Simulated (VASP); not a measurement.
# LiPb (R-3m) in VASP: further runs, part 3 of 3

VASP 6.6.1.

### 4 Single point, r2SCAN (strain +0.025 along x and y, +0.050 along z)

POSCAR

```
LiPb
1.0
    2.5558377910      1.4756136366      2.1658035000
   -2.5558377910      1.4756136366      2.1658035000
    0.0000000000     -2.9512272733      2.1658035000
Li Pb
1 1
Direct
    0.5000000000      0.5000000000      0.5000000000
    0.0000000000      0.0000000000      0.0000000000
```

INCAR.step1

```
PREC = Accurate ; ENCUT = 520
ISMEAR = 0 ; SIGMA = 0.15
LREAL = False ; LASPH = True
NELM = 60 ; NBANDS = 16
GGA = PE ; ALGO = Normal
EDIFF = 1E-4 ; LWAVE = True
LCHARG = False
```

INCAR.step2

```
PREC = Accurate ; ENCUT = 520
EDIFF = 1E-7 ; ISMEAR = 0
SIGMA = 0.15 ; LREAL = False
LASPH = True ; NELM = 60
ALGO = Normal ; ISIF = 2
LWAVE = False ; LCHARG = False
METAGGA = R2SCAN ; LMIXTAU = True
NBANDS = 16 ; ISTART = 1
```

KPOINTS

```
Automatic mesh
0
Gamma
  12 12 12
```

Potentials or basis: VASP PAW PBE potentials, release 64 (Li_sv, Pb_d).

The run is started by

```console
$ cat potpaw_PBE.64/Li_sv/POTCAR potpaw_PBE.64/Pb_d/POTCAR > POTCAR
$ cp INCAR.step1 INCAR
$ mpirun -np 1 vasp_std > vasp.out
$ cp INCAR.step2 INCAR
$ mpirun -np 1 vasp_std > vasp.out
```

OUTCAR:

```text
PREC = Accurate
   ENCUT = 520
   EDIFF = 1E-7
   ISMEAR = 0
   LREAL = False
   LASPH = True
   NELM = 60
   ISIF = 2
   METAGGA = R2SCAN
   ISTART = 1

 ion  position               nearest neighbor table
   1  0.500  0.500  0.500-   2 3.14   2 3.14   2 3.14   2 3.14   2 3.14   2 3.14   2 3.25   2 3.25

   2  0.000  0.000  0.000-   1 3.14   1 3.14   1 3.14   1 3.14   1 3.14   1 3.14   1 3.25   1 3.25

  LATTYP: Found a trigonal (rhomboedric) cell.
 ALAT       =     3.6606621285
 COS(alpha) =     0.0250613719

  Lattice vectors:

 A1 = (   2.5558377910,   1.4756136366,   2.1658035000)
 A2 = (  -2.5558377910,   1.4756136366,   2.1658035000)
 A3 = (   0.0000000000,  -2.9512272733,   2.1658035000)

Analysis of symmetry for initial positions (statically):
=====================================================================
 Subroutine PRICEL returns:
 Original cell was already a primitive cell.

 Routine SETGRP: Setting up the symmetry group for a
 trigonal (rhombohedral) supercell.

 Subroutine GETGRP returns: Found 12 space group operations
 (whereof 12 operations were pure point group operations)
 out of a pool of 12 trial point group operations.

The static configuration has the point symmetry D_3d.

Analysis of symmetry for dynamics (positions and initial velocities):
=====================================================================
 Subroutine PRICEL returns:
 Original cell was already a primitive cell.

 Routine SETGRP: Setting up the symmetry group for a
 trigonal (rhombohedral) supercell.

 Subroutine GETGRP returns: Found 12 space group operations
 (whereof 12 operations were pure point group operations)
 out of a pool of 12 trial point group operations.

The dynamic configuration has the point symmetry D_3d.

 Subroutine INISYM returns: Found 12 space group operations
 (whereof 12 operations are pure point group operations),
 and found     1 'primitive' translations

----------------------------------------------------------------------------------------

                                     Primitive cell

  volume of cell :      49.0090

  direct lattice vectors                    reciprocal lattice vectors
     2.555837791  1.475613637  2.165803500     0.195630568  0.112947361  0.153907468
    -2.555837791  1.475613637  2.165803500    -0.195630568  0.112947361  0.153907468
     0.000000000 -2.951227273  2.165803500     0.000000000 -0.225894723  0.153907468

  length of vectors
     3.660662129  3.660662129  3.660662129     0.273342157  0.273342157  0.273342157

  position of ions in fractional coordinates (direct lattice)
     0.500000000  0.500000000  0.500000000
     0.000000000  0.000000000  0.000000000

  ion indices of the primitive-cell ions
   primitive index   ion index
                 1           1
                 2           2

----------------------------------------------------------------------------------------

 KPOINTS: Automatic mesh

Automatic generation of k-mesh.
 Grid dimensions read from file:
 generate k-points for:   12   12   12

 Generating k-lattice:

  Cartesian coordinates                     Fractional coordinates (reciprocal lattice)
     0.016302547  0.009412280  0.012825622     0.083333333  0.000000000  0.000000000
    -0.016302547  0.009412280  0.012825622     0.000000000  0.083333333  0.000000000
     0.000000000 -0.018824560  0.012825622    -0.000000000 -0.000000000  0.083333333

  Length of vectors
     0.022778513  0.022778513  0.022778513

  Shift w.r.t. Gamma in fractional coordinates (k-lattice)
     0.000000000  0.000000000  0.000000000

 Subroutine IBZKPT returns following result:
 ===========================================

 Found    189 irreducible k-points:

 Following reciprocal coordinates:
            Coordinates               Weight
  0.000000  0.000000  0.000000      1.000000
  0.083333  0.000000  0.000000      6.000000
  0.166667  0.000000  0.000000      6.000000
  0.250000  0.000000  0.000000      6.000000
  0.333333  0.000000 -0.000000      6.000000
  0.416667  0.000000 -0.000000      6.000000
[... 16 lines left out ...]
  0.500000  0.166667  0.000000     12.000000
 -0.416667  0.166667  0.000000     12.000000
 [... further k-points ...]
   k-points           NKPTS =    189   k-points in BZ     NKDIM =    189   number of bands    NBANDS=     16
   number of dos      NEDOS =    301   number of ions     NIONS =      2
   total plane-waves  NPLWV =  21952
   dimension x,y,z NGX =    28 NGY =   28 NGZ =   28
   dimension x,y,z NGXF=    56 NGYF=   56 NGZF=   56
   ions per type =               1   1
   NGX,Y,Z   is equivalent  to a cutoff of  12.72, 12.72, 12.72 a.u.
   NGXF,Y,Z  is equivalent  to a cutoff of  25.43, 25.43, 25.43 a.u.
 SYSTEM =  unknown system
   PREC   = accura    normal or accurate (medium, high low for compatibility)
   ISTART =      1    job   : 0-new  1-cont  2-samecut
   ICHARG =      0    charge: 1-file 2-atom 10-const
   ISPIN  =      1    spin polarized calculation?
   LNONCOLLINEAR =      F non collinear calculations
   LSORBIT =      F    spin-orbit coupling
   LASPH  =      T    aspherical Exc in radial PAW
   ENCUT  =  520.0 eV  38.22 Ry    6.18 a.u.   6.81  6.81  6.81*2*pi/ulx,y,z
   NELM   =     60;   NELMIN=  2; NELMDL=  0     # of ELM steps
   EDIFF  = 0.1E-06   stopping-criterion for ELM
   LREAL  =      F    real-space projection
   EDIFFG = 0.1E-05   stopping-criterion for IOM
   NSW    =      0    number of steps for IOM
   IBRION =     -1    ionic relax: 0-MD 1-quasi-New 2-CG
   NFREE  =      0    steps in history (QN), initial steepest desc. (CG)
   ISIF   =      2    stress and relaxation
   ISYM   =      2    0-nonsym 1-usesym 2-fastsym
   POTIM  = 0.5000    time-step for ionic-motion
   TEBEG  =    0.0;   TEEND  =   0.0 temperature during run
   PSTRESS=    0.0 pullay stress
   NELECT =      17.0000    total number of electrons
   NUPDOWN=      -1.0000    fix difference up-down
   EMIN   =  10.00;   EMAX   =-10.00  energy-range for DOS
   EFERMI =   0.00;   METHOD = LEGACY
   ISMEAR =     0;   SIGMA  =   0.15  broadening in eV -4-tet -1-fermi 0-gaus
   EFERMI_NEDOS =   21; number of points for ismear=-14 and -15
   IALGO  =     38    algorithm
   IMIX   =      4    mixing-type and parameters
     AMIX     =   0.40;   BMIX     =  1.00
     AMIX_MAG =   1.60;   BMIX_MAG =  1.00
  volume/ion in A,a.u.               =      24.50       165.36
  Fermi-wavevector in a.u.,A,eV,Ry     =   1.150268  2.173691 18.002094  1.323117
  Thomas-Fermi vector in A             =   2.286933
   LORBIT       =      0    0 simple, 1 ext, 2 COOP (PROOUT), +10 PAW based schemes
   METAGGA = R2SCAN    functional components
   LHFCALC =     F    Hartree Fock is set to
   AEXX    =    0.0000 exact exchange contribution
   IVDW    =     0    specifies the selected vdW correction
   LEPSILON=     F    determine dielectric tensor
   LRPA    =     F    only Hartree local field effects (RPA)
 non-spin polarized calculation
 Gauss-broadening in eV      SIGMA  =   0.15
  energy-cutoff  :      520.00
  volume of cell :       49.01
 maximum number of plane-waves:      1355
   NGX = 13   NGY = 13   NGZ = 13

 number of electron      16.9999981 magnetization

 Free energy of the ion-electron system (eV)
  ---------------------------------------------------
  ext. energy  EPLUGINS =         0.00000000
  ---------------------------------------------------
  free energy    TOTEN  =       -59.27409786 eV

  energy without entropy =      -59.26439704  energy(sigma->0) =      -59.26924745

 E-fermi :   4.6473     XC(G=0):  -9.7265

 val. band max:        4.6343356282   @ k =   0.5000   0.2500   0.0000
 cond. band min:       4.6612928262   @ k =  -0.2500   0.4167   0.1667
 fundamental gap:      0.0269571980
 Fermi energy:         4.6472608432

 k-point     1 :       0.0000    0.0000    0.0000
  band No.  band energies     occupation
      1     -43.9373      2.00000
      2     -12.7502      2.00000
      3     -12.7502      2.00000
      4     -12.5596      2.00000
      5     -12.5596      2.00000
      6     -12.5570      2.00000
[... 8 lines left out ...]
     15      17.6744      0.00000
     16      17.6744      0.00000
[... 419 lines left out ...]
 k-point    24 :      -0.4167    0.1667    0.0000
  band No.  band energies     occupation
      1     -43.9364      2.00000
      2     -12.7095      2.00000
      3     -12.6356      2.00000
      4     -12.6141      2.00000
      5     -12.5701      2.00000
      6     -12.5627      2.00000
[... 8 lines left out ...]
     15      15.7716      0.00000
     16      16.6484      0.00000

 [... further k-points ...]
[... 5 lines left out ...]
  --------------------------------------------------------------------------------------
  -------------------------------------------------------------------------------------
  Total       -0.7951695     -0.7951695     -1.1122356      0.0000000      0.0000000     -0.0000000
  in kB      -25.9952536    -25.9952536    -36.3606054      0.0000000      0.0000000     -0.0000000
  external PRESSURE =     -29.4503709 kB  Pullay stress =       0.0000000 kB

 VOLUME and BASIS-vectors are now :
 -----------------------------------------------------------------------------
  energy-cutoff  :      520.00
  volume of cell :       49.01
      direct lattice vectors                 reciprocal lattice vectors
     2.555837791  1.475613637  2.165803500     0.195630568  0.112947361  0.153907468
    -2.555837791  1.475613637  2.165803500    -0.195630568  0.112947361  0.153907468
     0.000000000 -2.951227273  2.165803500     0.000000000 -0.225894723  0.153907468

 POSITION                                       TOTAL-FORCE (eV/Angst)
 -----------------------------------------------------------------------------------
      0.00000     -0.00000      3.24871         0.000000      0.000000     -0.000000
      0.00000      0.00000      0.00000        -0.000000      0.000000      0.000000
 -----------------------------------------------------------------------------------
    total drift:                               -0.000000     -0.000000      0.000000

  FREE ENERGIE OF THE ION-ELECTRON SYSTEM (eV)
  ---------------------------------------------------
  free  energy   TOTEN  =       -59.2740978629 eV

  energy  without entropy=      -59.2643970409  energy(sigma->0) =      -59.26924745
```

OUTCAR.step1:

```text
PREC = Accurate
   ENCUT = 520
   ISMEAR = 0
   LREAL = False
   LASPH = True
[... 679 lines left out ...]
      0.00000     -0.00000      3.24871        -0.000000     -0.000000      0.000000
      0.00000      0.00000      0.00000         0.000000      0.000000     -0.000000
 -----------------------------------------------------------------------------------
    total drift:                               -0.000000     -0.000000      0.000000

  FREE ENERGIE OF THE ION-ELECTRON SYSTEM (eV)
  ---------------------------------------------------
  free  energy   TOTEN  =        -5.9944098059 eV

  energy  without entropy=       -5.9836415545  energy(sigma->0) =       -5.98902568
```

OSZICAR.step1:

```text
N       E                     dE             d eps       ncg     rms          rms(c)
DAV:   1     0.133869562937E+03    0.13387E+03   -0.77100E+03  6064   0.111E+03
DAV:   2     0.344185866600E+01   -0.13043E+03   -0.12548E+03  6656   0.304E+02
DAV:   3    -0.580208776265E+01   -0.92439E+01   -0.91477E+01 11176   0.732E+01
DAV:   4    -0.602586119368E+01   -0.22377E+00   -0.22268E+00  7424   0.893E+00
DAV:   5    -0.603475900370E+01   -0.88978E-02   -0.88915E-02  9744   0.172E+00    0.103E+00
DAV:   6    -0.600182463088E+01    0.32934E-01   -0.44364E-02  7968   0.309E+00    0.515E-01
DAV:   7    -0.599487551241E+01    0.69491E-02   -0.16293E-02  8440   0.164E+00    0.160E-01
DAV:   8    -0.599440331580E+01    0.47220E-03   -0.11133E-03  8920   0.440E-01    0.163E-02
DAV:   9    -0.599440980594E+01   -0.64901E-05   -0.88308E-05  6224   0.873E-02
   1 F= -.59944098E+01 E0= -.59890257E+01  d E =-.107683E-01
```

It took 5.5 min on 1 thread of Intel Xeon 6975P-C (Granite Rapids), shared host; peak memory 0.26 GiB.

Results:

```
Free energy            : -59.2741 eV
Band gap on the k mesh : zero (an odd number of electrons rules out a gap without spin polarisation)
```

Caveat: the cell differs from its parent crystal (strain +0.025 along x and y, +0.050 along z); the cutoff is under 1.25 times the usual one of these potentials, so pressure, stress and relaxed cells hold a basis-set (Pulay) error; the PAW data sets were made with another functional, which shifts forces and pressure a little; spin-orbit coupling is left out, which moves the levels of the heavy elements.

### 5 Single point, r2SCAN (strain +0.050 along x and y, +0.025 along z)

POSCAR

```
LiPb
1.0
    2.6181752981      1.5116042131      2.1142367500
   -2.6181752981      1.5116042131      2.1142367500
    0.0000000000     -3.0232084263      2.1142367500
Li Pb
1 1
Direct
    0.5000000000      0.5000000000      0.5000000000
    0.0000000000      0.0000000000      0.0000000000
```

INCAR.step1

```
SYSTEM = LiPb
  ALGO = Normal
  EDIFF = 1E-4
  ENCUT = 520
  GGA = PE
  ISMEAR = 0
  LASPH = .True.
  LCHARG = .False.
  LREAL = .False.
  LWAVE = .True.
  NBANDS = 16
  NELM = 80
  PREC = Accurate
  SIGMA = 0.15
```

INCAR.step2

```
SYSTEM = LiPb
  ALGO = Normal
  EDIFF = 1E-7
  ENCUT = 520
  ISIF = 2
  ISMEAR = 0
  ISTART = 1
  LASPH = .True.
  LCHARG = .False.
  LMIXTAU = .True.
  LREAL = .False.
  LWAVE = .False.
  METAGGA = R2SCAN
  NBANDS = 16
  NELM = 80
  PREC = Accurate
  SIGMA = 0.15
```

KPOINTS

```
k-points
0
Gamma
  12 12 12
  0 0 0
```

The run is started by

```console
$ cat potpaw_PBE.64/Li_sv/POTCAR potpaw_PBE.64/Pb_d/POTCAR > POTCAR
$ cp INCAR.step1 INCAR
$ mpirun -np 1 vasp_std > vasp.out
$ cp INCAR.step2 INCAR
$ mpirun -np 1 vasp_std > vasp.out
```

It took 5.5 min on 1 thread of Intel Xeon 6975P-C (Granite Rapids), shared host; peak memory 0.27 GiB.

It converged, with:

* Free energy: -59.2546 eV
* Band gap on the k mesh: zero (an odd number of electrons rules out a gap without spin polarisation)

Levels at points of the mesh, in eV from the Fermi level:
| k point | band 5 | band 6 | band 7 | band 8 | band 9 | band 10 | band 11 | band 12 | band 13 | band 14 |
| --- | --- | --- | --- | --- | --- | --- | --- | --- | --- | --- |
| (0.00, 0.00, 0.00) | -17.20 | -17.20 | -10.46 | 2.20 | 2.29 | 2.29 | 5.18 | 6.45 | 6.45 | 12.60 |
| (0.50, 0.00, 0.00) | -17.21 | -17.20 | -9.10 | -3.74 | 4.23 | 4.28 | 5.84 | 7.58 | 7.62 | 8.59 |
| (0.50, 0.50, 0.00) | -17.25 | -17.10 | -7.64 | -2.59 | -2.54 | 2.51 | 5.85 | 8.93 | 9.17 | 9.26 |
| (0.50, 0.50, 0.50) | -17.10 | -17.10 | -6.29 | -0.64 | -0.64 | -0.56 | 2.79 | 2.79 | 2.87 | 6.71 |

Caveat: the cell differs from its parent crystal (strain +0.050 along x and y, +0.025 along z); the cutoff is under 1.25 times the usual one of these potentials, so pressure, stress and relaxed cells hold a basis-set (Pulay) error; the PAW data sets were made with another functional, which shifts forces and pressure a little; spin-orbit coupling is left out, which moves the levels of the heavy elements.

### 6 Summary

| cell | gap on the mesh (eV) |
| --- | --- |
| a = 3.630 Å, angles 89.5°, 2 atoms | none |
| a = 3.660 Å, angles 91.3°, 2 atoms | none |
| a = 3.661 Å, angles 88.6°, 2 atoms | none |
| a = 3.689 Å, angles 90.4°, 2 atoms | none |

Alike in all rows: task single point; level r2SCAN; potentials or basis VASP PAW PBE potentials, release 64 (Li_sv, Pb_d); no spin polarisation; k mesh 12 × 12 × 12; cutoff (eV) 520; smearing gaussian 0.15 eV.

Caveats: the cutoff is under 1.25 times the usual one of these potentials, so pressure, stress and relaxed cells hold a basis-set (Pulay) error; the PAW data sets were made with another functional, which shifts forces and pressure a little; spin-orbit coupling is left out, which moves the levels of the heavy elements.

Absolute energies hang on the potentials; compare differences alone.

The gap in the log of VASP goes by the Fermi energy; the results here count the filled bands.